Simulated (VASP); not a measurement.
BaC2, 3 atoms in the cell. It takes space group I4/mmm (No. 139, tetragonal). The conventional cell has a = 4.407 Å, b = 4.407 Å, c = 7.269 Å, α = 90.00°, β = 90.00°, γ = 90.00°. Around Ba (site symmetry 4/mmm) lie 10 C at 3.00 to 3.18 Å. C (site symmetry 4mm) is surrounded by 1 C at 1.26 Å. The cell comes from a database or a generator and needn't be the stable form of this composition.

- Program: VASP 6.6.1
- Task: dielectric tensor
- Functional: PBE
- Potentials or basis: VASP PAW PBE potentials, release 64 (Ba_sv, C)
- Cutoff: 520 eV
- k mesh: 8 × 8 × 8
- Occupations: gaussian, width 0.02 eV
- Spin: no spin polarisation
- Further INCAR settings: ALGO = Normal; EDIFF = 1e-08

Potentials or basis: VASP PAW PBE potentials, release 64 (Ba_sv, C).

Command:

```sh
$ cat potpaw_PBE.64/Ba_sv/POTCAR potpaw_PBE.64/C/POTCAR > POTCAR
$ mpirun -np 1 vasp_std > vasp.out
```

Hardware: 1 thread of Intel(R) Xeon(R) 6975P-C (Granite Rapids) (shared host).

Task: How long does it take, and how much memory?

Result: Wall time 4.6 min on 1 thread of Intel(R) Xeon(R) 6975P-C (Granite Rapids), with other jobs on the host, peak memory 0.44 GiB. Counts: scf iterations 138, k points 59.
